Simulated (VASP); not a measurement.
# AlGa3As4 in VASP: single point with HSE06

Aim: the single point of AlGa3As4 with HSE06.

Program: VASP 6.6.1. These are calculated values, not measurements. Logs are shortened: lines on timing, memory, paths and dates and some standing lists are left out, and cuts for length are marked.

### 1 The cell of the first run

The typed cell holds 8 atoms: a = 5.739 Å, b = 5.739 Å, c = 5.739 Å, α = 90.01°, β = 90.00°, γ = 90.00°.

### 2 Single point, HSE06

Input file POSCAR:

```
AlGa3As4
1.0
    5.7393400000      0.0000900000     -0.0000900000
    0.0000900000      5.7393300000     -0.0003800000
   -0.0000900000     -0.0003800000      5.7394500000
Al Ga As
1 3 4
Direct
    0.9987600000      0.0006000000      0.0003900000
    0.9987900000      0.5006300000      0.5004000000
    0.4988200000      0.0006400000      0.5004500000
    0.4987300000      0.5006100000      0.0004700000
    0.2479900000      0.2498600000      0.7511900000
    0.2480000000      0.7514300000      0.2496800000
    0.7495400000      0.2498500000      0.2496500000
    0.7495100000      0.7513400000      0.7512000000
```

Input file INCAR.step1:

```
PREC = Accurate
ENCUT = 520
EDIFF = 1E-5
ISMEAR = 0
SIGMA = 0.01
LREAL = False
LASPH = True
NELM = 80
ALGO = Normal
ISIF = 2
LWAVE = True
LCHARG = False
GGA = PE
NBANDS = 41
LUSENCCL = False
```

Input file INCAR.step2:

```
PREC = Accurate
ENCUT = 520
EDIFF = 1E-7
ISMEAR = 0
SIGMA = 0.01
LREAL = False
LASPH = True
NELM = 80
ALGO = Normal
ISIF = 2
LWAVE = False
LCHARG = False
GGA = PE
LHFCALC = True
HFSCREEN = 0.2079
PRECFOCK = Fast
ISTART = 1
NBANDS = 41
LUSENCCL = False
```

Input file KPOINTS:

```
Automatic mesh
0
Gamma
  2 2 2
```

Potentials or basis: VASP PAW PBE potentials, release 64 (Al, Ga_d, As).

Launch:

```sh
cat potpaw_PBE.64/Al/POTCAR potpaw_PBE.64/Ga_d/POTCAR potpaw_PBE.64/As/POTCAR > POTCAR
cp INCAR.step1 INCAR
mpirun -np 1 vasp_std > vasp.out
cp INCAR.step2 INCAR
mpirun -np 1 vasp_std > vasp.out
```

OUTCAR:

```text
PREC = Accurate
   ENCUT = 520
   EDIFF = 1E-7
   ISMEAR = 0
   LREAL = False
   LASPH = True
   NELM = 80
   ISIF = 2
   GGA = PE
   LHFCALC = True
   HFSCREEN = 0.2079
   PRECFOCK = Fast
   ISTART = 1

 ion  position               nearest neighbor table
   1  0.999  0.001  0.000-   8 2.48   7 2.48   6 2.48   5 2.48
   2  0.999  0.501  0.500-   7 2.49   8 2.49   5 2.49   6 2.49
   3  0.499  0.001  0.500-   8 2.49   5 2.49   6 2.49   7 2.49
   4  0.499  0.501  0.000-   6 2.49   5 2.49   7 2.49   8 2.49
   5  0.248  0.250  0.751-   1 2.48   4 2.49   3 2.49   2 2.49
   6  0.248  0.751  0.250-   1 2.48   4 2.49   3 2.49   2 2.49
   7  0.750  0.250  0.250-   1 2.48   2 2.49   4 2.49   3 2.49
   8  0.750  0.751  0.751-   1 2.48   2 2.49   3 2.49   4 2.49

  LATTYP: Found a base centered monoclinic cell.
 ALAT       =    24.3498206945
 B/A-ratio  =     0.3333160387
 C/A-ratio  =     0.2357035838
 COS(beta)  =    -0.9427995499

  Lattice vectors:

 A1 = ( -11.4785900000,   0.0002000000,  -5.7392700000)
 A2 = ( -11.4785900000,   5.7391500000,  -0.0002000000)
 A3 = (   5.7393400000,   0.0000900000,  -0.0000900000)

Analysis of symmetry for initial positions (statically):
=====================================================================
 Subroutine PRICEL returns:
 Original cell was already a primitive cell.

 Routine SETGRP: Setting up the symmetry group for a
 base centered monoclinic supercell.

 Subroutine GETGRP returns: Found  1 space group operations
 (whereof  1 operations were pure point group operations)
 out of a pool of  4 trial point group operations.

The static configuration has the point symmetry C_1 .

Analysis of symmetry for dynamics (positions and initial velocities):
=====================================================================
 Subroutine PRICEL returns:
 Original cell was already a primitive cell.

 Routine SETGRP: Setting up the symmetry group for a
 base centered monoclinic supercell.

 Subroutine GETGRP returns: Found  1 space group operations
 (whereof  1 operations were pure point group operations)
 out of a pool of  4 trial point group operations.

The dynamic configuration has the point symmetry C_1 .

 Subroutine INISYM returns: Found  1 space group operations
 (whereof  1 operations are pure point group operations),
 and found     1 'primitive' translations

----------------------------------------------------------------------------------------

                                     Primitive cell

  volume of cell :     189.0573

  direct lattice vectors                    reciprocal lattice vectors
     5.739340000  0.000090000 -0.000090000     0.174236062 -0.000002732  0.000002732
     0.000090000  5.739330000 -0.000380000    -0.000002732  0.174236366  0.000011536
    -0.000090000 -0.000380000  5.739450000     0.000002732  0.000011536  0.174232723

  length of vectors
     5.739340001  5.739330013  5.739450013     0.174236062  0.174236367  0.174232724

  position of ions in fractional coordinates (direct lattice)
     0.998760000  0.000600000  0.000390000
     0.998790000  0.500630000  0.500400000
     0.498820000  0.000640000  0.500450000
     0.498730000  0.500610000  0.000470000
     0.247990000  0.249860000  0.751190000
     0.248000000  0.751430000  0.249680000
     0.749540000  0.249850000  0.249650000
     0.749510000  0.751340000  0.751200000

  ion indices of the primitive-cell ions
   primitive index   ion index
                 1           1
                 2           2
                 3           3
                 4           4
                 5           5
                 6           6
                 7           7
                 8           8

----------------------------------------------------------------------------------------

 KPOINTS: Automatic mesh

Automatic generation of k-mesh.
 Grid dimensions read from file:
 generate k-points for:    2    2    2

 Generating k-lattice:

  Cartesian coordinates                     Fractional coordinates (reciprocal lattice)
     0.087118031 -0.000001366  0.000001366     0.500000000  0.000000000  0.000000000
    -0.000001366  0.087118183  0.000005768    -0.000000000  0.500000000  0.000000000
     0.000001366  0.000005768  0.087116362     0.000000000 -0.000000000  0.500000000

  Length of vectors
     0.087118031  0.087118183  0.087116362

  Shift w.r.t. Gamma in fractional coordinates (k-lattice)
     0.000000000  0.000000000  0.000000000

 Subroutine IBZKPT returns following result:
 ===========================================

 Found      8 irreducible k-points:

 Following reciprocal coordinates:
            Coordinates               Weight
  0.000000  0.000000  0.000000      1.000000
  0.500000  0.000000  0.000000      1.000000
  0.000000  0.500000  0.000000      1.000000
  0.000000  0.000000  0.500000      1.000000
  0.500000  0.500000  0.000000      1.000000
  0.500000  0.000000  0.500000      1.000000
  0.000000  0.500000  0.500000      1.000000
  0.500000  0.500000  0.500000      1.000000
   k-points           NKPTS =      8   k-points in BZ     NKDIM =      8   number of bands    NBANDS=     41
   number of dos      NEDOS =    301   number of ions     NIONS =      8
   total plane-waves  NPLWV = 110592
   dimension x,y,z NGX =    48 NGY =   48 NGZ =   48
   dimension x,y,z NGXF=    96 NGYF=   96 NGZF=   96
   ions per type =               1   3   4
   NGX,Y,Z   is equivalent  to a cutoff of  13.90, 13.90, 13.90 a.u.
   NGXF,Y,Z  is equivalent  to a cutoff of  27.81, 27.81, 27.81 a.u.
 SYSTEM =  unknown system
   PREC   = accura    normal or accurate (medium, high low for compatibility)
   ISTART =      1    job   : 0-new  1-cont  2-samecut
   ICHARG =      0    charge: 1-file 2-atom 10-const
   ISPIN  =      1    spin polarized calculation?
   LNONCOLLINEAR =      F non collinear calculations
   LSORBIT =      F    spin-orbit coupling
   LASPH  =      T    aspherical Exc in radial PAW
   ENCUT  =  520.0 eV  38.22 Ry    6.18 a.u.  10.67 10.67 10.67*2*pi/ulx,y,z
   NELM   =     80;   NELMIN=  2; NELMDL=  0     # of ELM steps
   EDIFF  = 0.1E-06   stopping-criterion for ELM
   LREAL  =      F    real-space projection
   EDIFFG = 0.1E-05   stopping-criterion for IOM
   NSW    =      0    number of steps for IOM
   IBRION =     -1    ionic relax: 0-MD 1-quasi-New 2-CG
   NFREE  =      0    steps in history (QN), initial steepest desc. (CG)
   ISIF   =      2    stress and relaxation
   ISYM   =      3    0-nonsym 1-usesym 2-fastsym
   POTIM  = 0.5000    time-step for ionic-motion
   TEBEG  =    0.0;   TEEND  =   0.0 temperature during run
   PSTRESS=    0.0 pullay stress
   NELECT =      62.0000    total number of electrons
   NUPDOWN=      -1.0000    fix difference up-down
   EMIN   =  10.00;   EMAX   =-10.00  energy-range for DOS
   EFERMI =   0.00;   METHOD = LEGACY
   ISMEAR =     0;   SIGMA  =   0.01  broadening in eV -4-tet -1-fermi 0-gaus
   EFERMI_NEDOS =   21; number of points for ismear=-14 and -15
   IALGO  =     38    algorithm
   IMIX   =      1    mixing-type and parameters
     AMIX     =   0.40;   BMIX     =  1.00
     AMIX_MAG =   1.60;   BMIX_MAG =  1.00
  volume/ion in A,a.u.               =      23.63       159.48
  Fermi-wavevector in a.u.,A,eV,Ry     =   1.128949  2.133404 17.340971  1.274525
  Thomas-Fermi vector in A             =   2.265641
   LORBIT       =      0    0 simple, 1 ext, 2 COOP (PROOUT), +10 PAW based schemes
   GGA     = PE    functional components
   LHFCALC =     T    Hartree Fock is set to
   PRECFOCK=fast      Normal, Fast or Accurate (Low or Medium for compatibility)
   ENCUT4O =  -1.0   cutoff for four orbital integrals eV
   NKREDX  =     1    reduce k-point grid by
   NKREDY  =     1    reduce k-point grid by
   NKREDZ  =     1    reduce k-point grid by
   AEXX    =    0.2500 exact exchange contribution
   HFSCREEN=    0.2079 screening length (either q_TF or 0.3 A-1)
   HFSCREENC=   0.2079 screening length for correlation (either q_TF or 0.3 A-1)
   ENCUTFOCK=  -1.0 apply spherical cutoff to Coloumb kernel
   IVDW    =     0    specifies the selected vdW correction
   LEPSILON=     F    determine dielectric tensor
   LRPA    =     F    only Hartree local field effects (RPA)
 non-spin polarized calculation
 Gauss-broadening in eV      SIGMA  =   0.01
  energy-cutoff  :      520.00
  volume of cell :      189.06
 maximum number of plane-waves:      5112
 NGX is ok and might be reduce to    48
  NGX = 24; NGY = 24; NGZ = 24

 number of electron      62.0000044 magnetization

 Free energy of the ion-electron system (eV)
  ---------------------------------------------------
  ext. energy  EPLUGINS =         0.00000000
  ---------------------------------------------------
  free energy    TOTEN  =       -39.93718591 eV

  energy without entropy =      -39.93718591  energy(sigma->0) =      -39.93718591

 E-fermi :   3.2155     XC(G=0):  -7.6958

 val. band max:        3.0980385672   @ k =   0.0000   0.0000   0.0000
 cond. band min:       4.5389894012   @ k =   0.0000   0.0000   0.0000
 fundamental gap:      1.4409508341
 Fermi energy:         3.2154714294

 k-point     1 :       0.0000    0.0000    0.0000
  band No.  band energies     occupation
      1     -14.1802      2.00000
      2     -14.1802      2.00000
      3     -14.1802      2.00000
      4     -14.1211      2.00000
      5     -14.1211      2.00000
      6     -14.1211      2.00000
[... 33 lines left out ...]
     40       7.7699      0.00000
     41       7.7705      0.00000

 k-point     2 :       0.5000    0.0000    0.0000
  band No.  band energies     occupation
      1     -14.1719      2.00000
      2     -14.1719      2.00000
      3     -14.1695      2.00000
      4     -14.1354      2.00000
      5     -14.1161      2.00000
      6     -14.1161      2.00000
[... 33 lines left out ...]
     40       9.4362      0.00000
     41       9.4362      0.00000

 k-point     3 :       0.0000    0.5000    0.0000
  band No.  band energies     occupation
      1     -14.1719      2.00000
      2     -14.1719      2.00000
      3     -14.1695      2.00000
      4     -14.1354      2.00000
      5     -14.1161      2.00000
      6     -14.1161      2.00000
[... 33 lines left out ...]
     40       9.4362      0.00000
     41       9.4362      0.00000

 k-point     4 :       0.0000    0.0000    0.5000
  band No.  band energies     occupation
      1     -14.1719      2.00000
      2     -14.1719      2.00000
      3     -14.1695      2.00000
      4     -14.1354      2.00000
      5     -14.1161      2.00000
      6     -14.1161      2.00000
[... 33 lines left out ...]
     40       9.4358      0.00000
     41       9.4360      0.00000

 k-point     5 :       0.5000    0.5000    0.0000
  band No.  band energies     occupation
      1     -14.1748      2.00000
      2     -14.1555      2.00000
      3     -14.1555      2.00000
      4     -14.1548      2.00000
      5     -14.1159      2.00000
      6     -14.1151      2.00000
[... 33 lines left out ...]
     40       9.6849      0.00000
     41       9.7040      0.00000

 k-point     6 :       0.5000    0.0000    0.5000
  band No.  band energies     occupation
      1     -14.1748      2.00000
      2     -14.1555      2.00000
      3     -14.1555      2.00000
      4     -14.1548      2.00000
      5     -14.1159      2.00000
      6     -14.1151      2.00000
[... 33 lines left out ...]
     40       9.6832      0.00000
     41       9.7216      0.00000

 k-point     7 :       0.0000    0.5000    0.5000
  band No.  band energies     occupation
      1     -14.1748      2.00000
      2     -14.1555      2.00000
      3     -14.1555      2.00000
      4     -14.1548      2.00000
      5     -14.1159      2.00000
      6     -14.1151      2.00000
[... 33 lines left out ...]
     40       9.6825      0.00000
     41       9.7218      0.00000

 k-point     8 :       0.5000    0.5000    0.5000
  band No.  band energies     occupation
      1     -14.1765      2.00000
      2     -14.1558      2.00000
      3     -14.1558      2.00000
      4     -14.1558      2.00000
      5     -14.1182      2.00000
      6     -14.1182      2.00000
[... 33 lines left out ...]
     40       8.6134      0.00000
     41       8.6686      0.00000

------------------------ aborting loop because EDIFF is reached ----------------------------------------

  FORCE on cell =-STRESS in cart. coord.  units (eV):
  Direction    XX          YY          ZZ          XY          YZ          ZX
  --------------------------------------------------------------------------------------
  -------------------------------------------------------------------------------------
  Total       -2.4298040     -2.4294702     -2.4310932     -0.0021207      0.0092060      0.0027615
  in kB      -20.5915195    -20.5886906    -20.6024447     -0.0179723      0.0780167      0.0234021
  external PRESSURE =     -20.5942183 kB  Pullay stress =       0.0000000 kB

 VOLUME and BASIS-vectors are now :
 -----------------------------------------------------------------------------
  energy-cutoff  :      520.00
  volume of cell :      189.06
      direct lattice vectors                 reciprocal lattice vectors
     5.739340000  0.000090000 -0.000090000     0.174236062 -0.000002732  0.000002732
     0.000090000  5.739330000 -0.000380000    -0.000002732  0.174236366  0.000011536
    -0.000090000 -0.000380000  5.739450000     0.000002732  0.000011536  0.174232723

 POSITION                                       TOTAL-FORCE (eV/Angst)
 -----------------------------------------------------------------------------------
      5.73222      0.00353      0.00215         0.000229      0.000601      0.000416
      5.73240      2.87318      2.87174        -0.000080     -0.000128      0.000403
      2.86285      0.00353      2.87226        -0.000577     -0.000191     -0.000203
      2.86243      2.87321      0.00246         0.000909      0.000303     -0.000895
      1.42325      1.43377      4.31130         0.013575      0.013369     -0.013741
      1.42340      4.31263      1.43272         0.013593     -0.014097      0.013690
      4.30186      1.43394      1.43269        -0.013863      0.013754      0.013904
      4.30169      4.31197      4.31112        -0.013786     -0.013611     -0.013574
 -----------------------------------------------------------------------------------
    total drift:                                0.000949     -0.000509     -0.000361

  FREE ENERGIE OF THE ION-ELECTRON SYSTEM (eV)
  ---------------------------------------------------
  free  energy   TOTEN  =       -39.9371859134 eV

  energy  without entropy=      -39.9371859134  energy(sigma->0) =      -39.93718591
```

Run time: 11 min. Hardware: 1 × NVIDIA H100 80GB with 1 thread of AMD EPYC 7R13 (Zen 3), shared host; peak memory 1.3 GiB.

Results:

```yaml
Free_energy: -39.9372 eV
Pressure: -2.1 GPa
Largest_force: 0.024 eV/Å
Band_gap_on_the_k_mesh: 1.44 eV
```

Forces on the atoms (eV/Å):
```
Al   0.000  0.001  0.000
Ga   0.000  0.000  0.000
Ga  -0.001  0.000  0.000
Ga   0.001  0.000 -0.001
As   0.014  0.013 -0.014
As   0.014 -0.014  0.014
As  -0.014  0.014  0.014
As  -0.014 -0.014 -0.014
```

Levels at points of the mesh, in eV from the valence-band top:
```csv
k point,band 27,band 28,band 29,band 30,band 31,band 32,band 33,band 34,band 35,band 36
"(0.00, 0.00, 0.00)",-2.60,-2.60,0.00,0.00,0.00,1.44,2.19,2.19,2.19,2.30
"(0.50, 0.00, 0.00)",-3.23,-1.66,-1.66,-1.55,-1.55,2.76,2.95,4.05,4.11,5.33
"(0.00, 0.50, 0.00)",-3.23,-1.66,-1.66,-1.55,-1.55,2.76,2.95,4.05,4.11,5.33
"(0.00, 0.00, 0.50)",-3.23,-1.66,-1.66,-1.55,-1.55,2.76,2.95,4.05,4.11,5.33
"(0.50, 0.50, 0.00)",-3.22,-1.18,-1.18,-1.17,-1.06,3.43,3.59,3.59,3.96,6.35
"(0.50, 0.00, 0.50)",-3.22,-1.18,-1.18,-1.17,-1.06,3.43,3.59,3.59,3.96,6.35
"(0.00, 0.50, 0.50)",-3.22,-1.18,-1.18,-1.17,-1.06,3.43,3.59,3.59,3.96,6.35
"(0.50, 0.50, 0.50)",-1.05,-1.05,-1.02,-1.02,-1.02,1.73,1.73,1.73,2.65,5.23
```

Caveat: the k points lie up to 0.55 Å⁻¹ apart; the PAW data sets were made with another functional, which shifts forces and pressure a little.
